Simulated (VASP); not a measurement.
# LiCN (Pnma) in VASP: notebook, part 2 of 2

VASP 6.6.1. The steps go on from the part before.

### 3 Single point, HSE06

This run uses another cell than the first one, of 17.69 Å³/atom, 1.046 times its volume.

POSCAR reads:

```
LiCN
1.0
    8.7300000000      0.0000000000      0.0000000000
    0.0000000000      3.7300000000      0.0000000000
    0.0000000000      0.0000000000      6.5200000000
Li C N
4 4 4
Direct
    0.3762844264      0.2500000000      0.4764143409
    0.6237155736      0.7500000000      0.5235856591
    0.1237155736      0.7500000000      0.9764143409
    0.8762844264      0.2500000000      0.0235856591
    0.1940696369      0.2500000000      0.2628939568
    0.8059303631      0.7500000000      0.7371060432
    0.3059303631      0.7500000000      0.7628939568
    0.6940696369      0.2500000000      0.2371060432
    0.0940850567      0.2500000000      0.1422229308
    0.9059149433      0.7500000000      0.8577770692
    0.4059149433      0.7500000000      0.6422229308
    0.5940850567      0.2500000000      0.3577770692
```

INCAR.step1 reads:

```
SYSTEM = LiCN
  ALGO = Normal
  EDIFF = 1E-5
  ENCUT = 520
  GGA = PE
  ISIF = 2
  ISMEAR = 0
  LASPH = .TRUE.
  LREAL = .FALSE.
  LUSENCCL = .FALSE.
  LWAVE = .TRUE.
  NBANDS = 36
  NELM = 60
  PREC = Accurate
  SIGMA = 0.01
```

INCAR.step2 reads:

```
SYSTEM = LiCN
  ALGO = Normal
  EDIFF = 1E-6
  ENCUT = 520
  GGA = PE
  HFSCREEN = 0.2079
  ISIF = 2
  ISMEAR = 0
  ISTART = 1
  LASPH = .TRUE.
  LCHARG = .TRUE.
  LELF = .TRUE.
  LHFCALC = .TRUE.
  LREAL = .FALSE.
  LUSENCCL = .FALSE.
  LVHAR = .TRUE.
  LWAVE = .FALSE.
  NBANDS = 36
  NELM = 60
  PREC = Accurate
  PRECFOCK = Fast
  SIGMA = 0.01
```

KPOINTS reads:

```
k-points
0
G
  2 4 2
  0 0 0
```

Potentials or basis: VASP PAW PBE potentials, release 64 (Li_sv, C, N).

On the command line:

```console
cat potpaw_PBE.64/Li_sv/POTCAR potpaw_PBE.64/C/POTCAR potpaw_PBE.64/N/POTCAR > POTCAR
cp INCAR.step1 INCAR
mpirun -np 1 vasp_std > vasp.out
cp INCAR.step2 INCAR
mpirun -np 1 vasp_std > vasp.out
```

OUTCAR:

```text
SYSTEM = LiCN
   EDIFF = 1E-6
   ENCUT = 520
   GGA = PE
   HFSCREEN = 0.2079
   ISIF = 2
   ISMEAR = 0
   ISTART = 1
   LASPH = .TRUE.
   LHFCALC = .TRUE.
   LREAL = .FALSE.
   NELM = 60
   PREC = Accurate
   PRECFOCK = Fast

 ion  position               nearest neighbor table
   1  0.376  0.250  0.476-  12 2.05   5 2.11  11 2.17  11 2.17
   2  0.624  0.750  0.524-  11 2.05   6 2.11  12 2.17  12 2.17
   3  0.124  0.750  0.976-  10 2.05   7 2.11   9 2.17   9 2.17
   4  0.876  0.250  0.024-   9 2.05   8 2.11  10 2.17  10 2.17
   5  0.194  0.250  0.263-   9 1.18   1 2.11
   6  0.806  0.750  0.737-  10 1.18   2 2.11
   7  0.306  0.750  0.763-  11 1.18   3 2.11
   8  0.694  0.250  0.237-  12 1.18   4 2.11
   9  0.094  0.250  0.142-   5 1.18   4 2.05   3 2.17   3 2.17
  10  0.906  0.750  0.858-   6 1.18   3 2.05   4 2.17   4 2.17
  11  0.406  0.750  0.642-   7 1.18   2 2.05   1 2.17   1 2.17
  12  0.594  0.250  0.358-   8 1.18   1 2.05   2 2.17   2 2.17

  LATTYP: Found a simple orthorhombic cell.
 ALAT       =     3.7300000000
 B/A-ratio  =     1.7479892761
 C/A-ratio  =     2.3404825737

  Lattice vectors:

 A1 = (   0.0000000000,   3.7300000000,   0.0000000000)
 A2 = (   0.0000000000,   0.0000000000,   6.5200000000)
 A3 = (   8.7300000000,   0.0000000000,   0.0000000000)

Analysis of symmetry for initial positions (statically):
=====================================================================
 Subroutine PRICEL returns:
 Original cell was already a primitive cell.

 Routine SETGRP: Setting up the symmetry group for a
 simple orthorhombic supercell.

 Subroutine GETGRP returns: Found  8 space group operations
[... 157 lines left out ...]
   NKREDZ  =     1    reduce k-point grid by
   AEXX    =    0.2500 exact exchange contribution
   HFSCREEN=    0.2079 screening length (either q_TF or 0.3 A-1)
   HFSCREENC=   0.2079 screening length for correlation (either q_TF or 0.3 A-1)
   ENCUTFOCK=  -1.0 apply spherical cutoff to Coloumb kernel
   IVDW    =     0    specifies the selected vdW correction
   LEPSILON=     F    determine dielectric tensor
   LRPA    =     F    only Hartree local field effects (RPA)
 non-spin polarized calculation
 Gauss-broadening in eV      SIGMA  =   0.01
  energy-cutoff  :      520.00
  volume of cell :      212.31
 maximum number of plane-waves:      5750
 NGX is ok and might be reduce to    70
  NGX = 40; NGY = 16; NGZ = 28

 number of electron      47.9999977 magnetization

 Free energy of the ion-electron system (eV)
  ---------------------------------------------------
  ext. energy  EPLUGINS =         0.00000000
  ---------------------------------------------------
  free energy    TOTEN  =       -94.67284017 eV

  energy without entropy =      -94.67284017  energy(sigma->0) =      -94.67284017

 E-fermi :  -4.7155     XC(G=0):  -5.7400

 val. band max:       -4.7631986293   @ k =   0.0000   0.0000   0.0000
 cond. band min:       2.4520843441   @ k =   0.0000   0.0000   0.0000
 fundamental gap:      7.2152829734
 Fermi energy:        -4.7154957774

 k-point     1 :       0.0000    0.0000    0.0000
  band No.  band energies     occupation
      1     -49.3003      2.00000
      2     -49.2999      2.00000
      3     -49.2848      2.00000
      4     -49.2846      2.00000
      5     -21.2539      2.00000
      6     -21.2092      2.00000
[... 457 lines left out ...]
     35       6.9838      0.00000
     36       6.9838      0.00000

------------------------ aborting loop because EDIFF is reached ----------------------------------------

  FORCE on cell =-STRESS in cart. coord.  units (eV):
  Direction    XX          YY          ZZ          XY          YZ          ZX
  --------------------------------------------------------------------------------------
  -------------------------------------------------------------------------------------
  Total       -1.9709935     -0.3353476     -1.5504417      0.0000000     -0.0000000      0.0000000
  in kB      -14.8739083     -2.5306675    -11.7002557      0.0000000     -0.0000000      0.0000000
  external PRESSURE =      -9.7016105 kB  Pullay stress =       0.0000000 kB

 VOLUME and BASIS-vectors are now :
 -----------------------------------------------------------------------------
  energy-cutoff  :      520.00
  volume of cell :      212.31
      direct lattice vectors                 reciprocal lattice vectors
     8.730000000  0.000000000  0.000000000     0.114547537  0.000000000  0.000000000
     0.000000000  3.730000000  0.000000000     0.000000000  0.268096515  0.000000000
     0.000000000  0.000000000  6.520000000     0.000000000  0.000000000  0.153374233

 POSITION                                       TOTAL-FORCE (eV/Angst)
 -----------------------------------------------------------------------------------
      3.28496      0.93250      3.10622         0.038931     -0.000000      0.015457
      5.44504      2.79750      3.41378        -0.038931      0.000000     -0.015457
      1.08004      2.79750      6.36622        -0.038931     -0.000000      0.015457
      7.64996      0.93250      0.15378         0.038931      0.000000     -0.015457
      1.69423      0.93250      1.71407        -0.529673      0.000000     -0.483829
      7.03577      2.79750      4.80593         0.529673     -0.000000      0.483829
      2.67077      2.79750      4.97407         0.529673      0.000000     -0.483829
      6.05923      0.93250      1.54593        -0.529673      0.000000      0.483829
      0.82136      0.93250      0.92729         0.505191     -0.000000      0.436137
      7.90864      2.79750      5.59271        -0.505191      0.000000     -0.436137
      3.54364      2.79750      4.18729        -0.505191     -0.000000      0.436137
      5.18636      0.93250      2.33271         0.505191      0.000000     -0.436137
 -----------------------------------------------------------------------------------
    total drift:                               -0.000000      0.000000     -0.000000

  FREE ENERGIE OF THE ION-ELECTRON SYSTEM (eV)
  ---------------------------------------------------
  free  energy   TOTEN  =       -94.6728401705 eV

  energy  without entropy=      -94.6728401705  energy(sigma->0) =      -94.67284017
```

It took 5.8 min on 1 × NVIDIA H100 80GB with 1 thread of Intel Xeon Platinum 8481C at 2.70GHz (Sapphire Rapids), shared host; peak memory 1.3 GiB.

What came out:

* Free energy: -94.6728 eV
* Largest force: 0.717 eV/Å
* Band gap on the k mesh: 7.22 eV, direct

Forces on the atoms (eV/Å):
```
Li   0.039  0.000  0.015
Li  -0.039  0.000 -0.015
Li  -0.039  0.000  0.015
Li   0.039  0.000 -0.015
C   -0.530  0.000 -0.484
C    0.530  0.000  0.484
C    0.530  0.000 -0.484
C   -0.530  0.000  0.484
N    0.505  0.000  0.436
N   -0.505  0.000 -0.436
N   -0.505  0.000  0.436
N    0.505  0.000 -0.436
```

Caveat: the k points lie up to 0.48 Å⁻¹ apart; the cutoff is under 1.25 times the usual one of these potentials, so pressure, stress and relaxed cells hold a basis-set (Pulay) error; the PAW data sets were made with another functional, which shifts forces and pressure a little. A k mesh can miss the band edges.
